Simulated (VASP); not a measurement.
# GaAg3 (Pm) in VASP: single point with PBEsol

Aim: the single point of GaAg3 with PBEsol.

All numbers are computed with VASP 6.6.1; they aren't measurements. Logs are shortened: lines on timing, memory, paths and dates and some standing lists are left out, and cuts for length are marked.

## (1) The cell of the first run

The structure is monoclinic, space group Pm (No. 6). The conventional cell has a = 2.900 Å, b = 9.116 Å, c = 2.938 Å, α = 90.00°, β = 118.71°, γ = 90.00°. Ga (site symmetry m) has 6 Ag at 2.77 to 2.80 Å and 6 Ga at 2.90 to 2.98 Å within 3.6 Å. Within 3.8 Å of Ag (site symmetry m) lie 12 Ag at 2.89 to 2.98 Å. Within 3.6 Å of Ag (site symmetry 1) lie 3 Ga at 2.77 to 2.80 Å and 9 Ag at 2.89 to 2.98 Å.

## (2) Single point, PBEsol

Contents of INCAR:

```
PREC = Accurate
ENCUT = 520
EDIFF = 1E-7
ISMEAR = 1
SIGMA = 0.05
LREAL = F
LASPH = T
NELM = 80
ALGO = Normal
ISIF = 2
LWAVE = F
LCHARG = F
GGA = PS
NBANDS = 31
```

Contents of KPOINTS:

```
Automatic mesh
0
Gamma
  13 13 4
```

Contents of POSCAR:

```
GaAg3
1.0
    2.9378700000      0.0440680500      0.0000000000
   -1.4307659500      2.5222360500      0.0000000000
    0.0000000000      0.0000000000      9.1161300000
Ga Ag
1 3
Direct
    0.6666666667      0.3333333333      0.0000000000
    0.6666666667      0.3333333333      0.5000000000
    0.3333333333      0.6666666667      0.2419200000
    0.3333333333      0.6666666667      0.7580800000
```

Potentials or basis: VASP PAW PBE potentials, release 64 (Ga_d, Ag).

Command:

```
cat potpaw_PBE.64/Ga_d/POTCAR potpaw_PBE.64/Ag/POTCAR > POTCAR
mpirun -np 1 vasp_std > vasp.out
```

OUTCAR:

```text
PREC = Accurate
   ENCUT = 520
   EDIFF = 1E-7
   ISMEAR = 1
   LREAL = F
   LASPH = T
   NELM = 80
   ISIF = 2
   GGA = PS

 ion  position               nearest neighbor table
   1  0.667  0.333  0.000-   3 2.77   4 2.77   3 2.78   4 2.78   3 2.80   4 2.80
   2  0.667  0.333  0.500-   3 2.89   4 2.89   3 2.90   4 2.90   3 2.91   4 2.91
   3  0.333  0.667  0.242-   1 2.77   1 2.78   1 2.80   2 2.89   2 2.90   2 2.91
   4  0.333  0.667  0.758-   1 2.77   1 2.78   1 2.80   2 2.89   2 2.90   2 2.91

  Warning from LATTYP: Monoclinic adjustment (A1->A3, A2->A1, A3->A2)!
  LATTYP: Found a simple monoclinic cell.
 ALAT       =     2.8997872156
 B/A-ratio  =     3.1437237708
 C/A-ratio  =     1.0132469293
 COS(beta)  =    -0.4803027351

  Lattice vectors:

 A1 = (  -1.4307659500,   2.5222360500,   0.0000000000)
 A2 = (   0.0000000000,   0.0000000000,   9.1161300000)
 A3 = (   2.9378700000,   0.0440680500,   0.0000000000)

Analysis of symmetry for initial positions (statically):
=====================================================================
 Subroutine PRICEL returns:
 Original cell was already a primitive cell.

 Routine SETGRP: Setting up the symmetry group for a
 simple monoclinic supercell.

 Subroutine GETGRP returns: Found  2 space group operations
 (whereof  2 operations were pure point group operations)
 out of a pool of  4 trial point group operations.

The static configuration has the point symmetry C_1h.

Analysis of symmetry for dynamics (positions and initial velocities):
=====================================================================
 Subroutine PRICEL returns:
 Original cell was already a primitive cell.

 Routine SETGRP: Setting up the symmetry group for a
 simple monoclinic supercell.

 Subroutine GETGRP returns: Found  2 space group operations
 (whereof  2 operations were pure point group operations)
 out of a pool of  4 trial point group operations.

The dynamic configuration has the point symmetry C_1h.

 Subroutine INISYM returns: Found  2 space group operations
 (whereof  2 operations are pure point group operations),
 and found     1 'primitive' translations

----------------------------------------------------------------------------------------

                                     Primitive cell

  volume of cell :      68.1253

  direct lattice vectors                    reciprocal lattice vectors
     2.937870000  0.044068050  0.000000000     0.337510808  0.191456692  0.000000000
    -1.430765950  2.522236050  0.000000000    -0.005896928  0.393128501  0.000000000
     0.000000000  0.000000000  9.116130000     0.000000000  0.000000000  0.109695671

  length of vectors
     2.938200492  2.899787216  9.116130000     0.388032486  0.393172725  0.109695671

  position of ions in fractional coordinates (direct lattice)
     0.666666667  0.333333333  0.000000000
     0.666666667  0.333333333  0.500000000
     0.333333333  0.666666667  0.241920000
     0.333333333  0.666666667  0.758080000

  ion indices of the primitive-cell ions
   primitive index   ion index
                 1           1
                 2           2
                 3           3
                 4           4

----------------------------------------------------------------------------------------

 KPOINTS: Automatic mesh

Automatic generation of k-mesh.
 Grid dimensions read from file:
 generate k-points for:   13   13    4

 Generating k-lattice:

  Cartesian coordinates                     Fractional coordinates (reciprocal lattice)
     0.025962370  0.014727438  0.000000000     0.076923077  0.000000000  0.000000000
    -0.000453610  0.030240654  0.000000000     0.000000000  0.076923077  0.000000000
     0.000000000  0.000000000  0.027423918     0.000000000  0.000000000  0.250000000

  Length of vectors
     0.029848653  0.030244056  0.027423918

  Shift w.r.t. Gamma in fractional coordinates (k-lattice)
     0.000000000  0.000000000  0.000000000

 Subroutine IBZKPT returns following result:
 ===========================================

 Found    255 irreducible k-points:

 Following reciprocal coordinates:
            Coordinates               Weight
  0.000000  0.000000  0.000000      1.000000
  0.076923  0.000000  0.000000      2.000000
  0.153846  0.000000  0.000000      2.000000
  0.230769  0.000000  0.000000      2.000000
  0.307692  0.000000  0.000000      2.000000
  0.384615 -0.000000  0.000000      2.000000
[... 16 lines left out ...]
  0.153846  0.153846  0.000000      2.000000
  0.230769  0.153846  0.000000      2.000000
 [... further k-points ...]
   k-points           NKPTS =    255   k-points in BZ     NKDIM =    255   number of bands    NBANDS=     31
   number of dos      NEDOS =    301   number of ions     NIONS =      4
   total plane-waves  NPLWV =  40320
   dimension x,y,z NGX =    24 NGY =   24 NGZ =   70
   dimension x,y,z NGXF=    48 NGYF=   48 NGZF=  140
   ions per type =               1   3
   NGX,Y,Z   is equivalent  to a cutoff of  13.58, 13.76, 12.77 a.u.
   NGXF,Y,Z  is equivalent  to a cutoff of  27.16, 27.52, 25.53 a.u.
 SYSTEM =  unknown system
   PREC   = accura    normal or accurate (medium, high low for compatibility)
   ISTART =      0    job   : 0-new  1-cont  2-samecut
   ICHARG =      2    charge: 1-file 2-atom 10-const
   ISPIN  =      1    spin polarized calculation?
   LNONCOLLINEAR =      F non collinear calculations
   LSORBIT =      F    spin-orbit coupling
   LASPH  =      T    aspherical Exc in radial PAW
   ENCUT  =  520.0 eV  38.22 Ry    6.18 a.u.   5.46  5.39 16.95*2*pi/ulx,y,z
   NELM   =     80;   NELMIN=  2; NELMDL= -5     # of ELM steps
   EDIFF  = 0.1E-06   stopping-criterion for ELM
   LREAL  =      F    real-space projection
   EDIFFG = 0.1E-05   stopping-criterion for IOM
   NSW    =      0    number of steps for IOM
   IBRION =     -1    ionic relax: 0-MD 1-quasi-New 2-CG
   NFREE  =      0    steps in history (QN), initial steepest desc. (CG)
   ISIF   =      2    stress and relaxation
   ISYM   =      2    0-nonsym 1-usesym 2-fastsym
   POTIM  = 0.5000    time-step for ionic-motion
   TEBEG  =    0.0;   TEEND  =   0.0 temperature during run
   PSTRESS=    0.0 pullay stress
   NELECT =      46.0000    total number of electrons
   NUPDOWN=      -1.0000    fix difference up-down
   EMIN   =  10.00;   EMAX   =-10.00  energy-range for DOS
   EFERMI =   0.00;   METHOD = LEGACY
   ISMEAR =     1;   SIGMA  =   0.05  broadening in eV -4-tet -1-fermi 0-gaus
   EFERMI_NEDOS =   21; number of points for ismear=-14 and -15
   IALGO  =     38    algorithm
   IMIX   =      4    mixing-type and parameters
     AMIX     =   0.40;   BMIX     =  1.00
     AMIX_MAG =   1.60;   BMIX_MAG =  1.00
  volume/ion in A,a.u.               =      17.03       114.93
  Fermi-wavevector in a.u.,A,eV,Ry     =   1.436232  2.714085 28.065585  2.062762
  Thomas-Fermi vector in A             =   2.555443
   LORBIT       =      0    0 simple, 1 ext, 2 COOP (PROOUT), +10 PAW based schemes
   GGA     = PS    functional components
   LHFCALC =     F    Hartree Fock is set to
   AEXX    =    0.0000 exact exchange contribution
   IVDW    =     0    specifies the selected vdW correction
   LEPSILON=     F    determine dielectric tensor
   LRPA    =     F    only Hartree local field effects (RPA)
 non-spin polarized calculation
 Methfessel and Paxton  Order N= 1 SIGMA  =   0.05
  energy-cutoff  :      520.00
  volume of cell :       68.13
 maximum number of plane-waves:      1874
 NGX is ok and might be reduce to    24
   NGX = 11   NGY = 11   NGZ = 33

 number of electron      46.0000008 magnetization

 Free energy of the ion-electron system (eV)
  ---------------------------------------------------
  ext. energy  EPLUGINS =         0.00000000
  ---------------------------------------------------
  free energy    TOTEN  =       -13.35179737 eV

  energy without entropy =      -13.35182704  energy(sigma->0) =      -13.35180726

 E-fermi :   7.9186     XC(G=0): -12.2375

 val. band max:        7.9152893735   @ k =   0.1538   0.4615   0.5000
 cond. band min:       7.9226585866   @ k =   0.4615   0.3077   0.5000
 fundamental gap:      0.0073692131
 Fermi energy:         7.9185705384

 k-point     1 :       0.0000    0.0000    0.0000
  band No.  band energies     occupation
      1      -7.1953      2.00000
      2      -7.1813      2.00000
      3      -7.1428      2.00000
      4      -7.0065      2.00000
      5      -6.9964      2.00000
      6      -2.4326      2.00000
[... 23 lines left out ...]
     30      22.2580      0.00000
     31      22.8489      0.00000

 k-point     2 :       0.0769    0.0000    0.0000
  band No.  band energies     occupation
      1      -7.1963      2.00000
      2      -7.1732      2.00000
      3      -7.1319      2.00000
      4      -7.0164      2.00000
      5      -6.9985      2.00000
      6      -2.3053      2.00000
[... 23 lines left out ...]
     30      21.7698      0.00000
     31      22.2658      0.00000

 k-point     3 :       0.1538    0.0000    0.0000
  band No.  band energies     occupation
      1      -7.2109      2.00000
      2      -7.1419      2.00000
      3      -7.1001      2.00000
      4      -7.0441      2.00000
      5      -7.0039      2.00000
      6      -1.9263      2.00000
[... 23 lines left out ...]
     30      20.3243      0.00000
     31      20.4382      0.00000

 k-point     4 :       0.2308    0.0000    0.0000
  band No.  band energies     occupation
      1      -7.2348      2.00000
      2      -7.0990      2.00000
      3      -7.0824      2.00000
      4      -7.0537      2.00000
      5      -7.0112      2.00000
      6      -1.3089      2.00000
[... 635 lines left out ...]
     30      19.6737      0.00000
     31      19.9534      0.00000

 k-point    23 :       0.1538    0.1538    0.0000
  band No.  band energies     occupation
      1      -7.1996      2.00000
      2      -7.1314      2.00000
      3      -7.0917      2.00000
      4      -7.0260      2.00000
      5      -7.0233      2.00000
      6      -0.9464      2.00000
[... 23 lines left out ...]
     30      18.6037      0.00000
     31      18.6194      0.00000

 k-point    24 :       0.2308    0.1538    0.0000
  band No.  band energies     occupation
      1      -7.2102      2.00000
      2      -7.1204      2.00000
      3      -7.0956      2.00000
      4      -7.0390      2.00000
      5      -6.9919      2.00000
      6      -0.1586      2.00000
[... 23 lines left out ...]
     30      17.6310      0.00000
     31      17.7144      0.00000

 [... further k-points ...]

------------------------ aborting loop because EDIFF is reached ----------------------------------------

  FORCE on cell =-STRESS in cart. coord.  units (eV):
  Direction    XX          YY          ZZ          XY          YZ          ZX
  --------------------------------------------------------------------------------------
  -------------------------------------------------------------------------------------
  Total       -1.3161531     -1.3496041     -1.3492715     -0.1435747      0.0000000      0.0000000
  in kB      -30.9534058    -31.7401094    -31.7322881     -3.3766035      0.0000000      0.0000000
  external PRESSURE =     -31.4752678 kB  Pullay stress =       0.0000000 kB

 VOLUME and BASIS-vectors are now :
 -----------------------------------------------------------------------------
  energy-cutoff  :      520.00
  volume of cell :       68.13
      direct lattice vectors                 reciprocal lattice vectors
     2.937870000  0.044068050  0.000000000     0.337510808  0.191456692  0.000000000
    -1.430765950  2.522236050  0.000000000    -0.005896928  0.393128501  0.000000000
     0.000000000  0.000000000  9.116130000     0.000000000  0.000000000  0.109695671

 POSITION                                       TOTAL-FORCE (eV/Angst)
 -----------------------------------------------------------------------------------
      1.48166      0.87012      0.00000         0.017294     -0.004479      0.000000
      1.48166      0.87012      4.55807         0.043805     -0.002097      0.000000
      0.02545      1.69618      2.20537        -0.030549      0.003288      0.011751
      0.02545      1.69618      6.91076        -0.030549      0.003288     -0.011751
 -----------------------------------------------------------------------------------
    total drift:                                0.000571     -0.000616     -0.000000

  FREE ENERGIE OF THE ION-ELECTRON SYSTEM (eV)
  ---------------------------------------------------
  free  energy   TOTEN  =       -13.3517973672 eV

  energy  without entropy=      -13.3518270356  energy(sigma->0) =      -13.35180726
```

Wall time 8.3 min (1 thread of Intel Xeon Platinum 8259CL at 2.50GHz (Skylake/Cascade Lake), shared host); peak memory 0.54 GiB.

What came out:

* Free energy: -13.3518 eV
* Pressure: -3.1 GPa
* Largest force: 0.044 eV/Å
* Band gap on the k mesh: zero (bands 23 and 24 overlap by 4.71 eV)

Forces in eV/Å, atoms in the order of the input:
```
Ga   0.017 -0.004  0.000
Ag   0.044 -0.002  0.000
Ag  -0.031  0.003  0.012
Ag  -0.031  0.003 -0.012
```

Stress tensor (GPa, compression positive):
```
-3.10 -0.34  0.00
-0.34 -3.17  0.00
 0.00  0.00 -3.17
```

Levels at points of the mesh, in eV from the Fermi level:
```tsv
k point	band 20	band 21	band 22	band 23	band 24	band 25	band 26	band 27
(0.00, 0.00, 0.00)	-3.91	-3.83	-3.35	-3.30	-1.30	2.11	10.02	10.55
(0.00, 0.00, 0.50)	-3.81	-3.62	-3.36	-3.32	-3.29	4.76	5.83	10.88
```

Caveat: the cell stands under tension; the PAW data sets were made with another functional, which shifts forces and pressure a little.
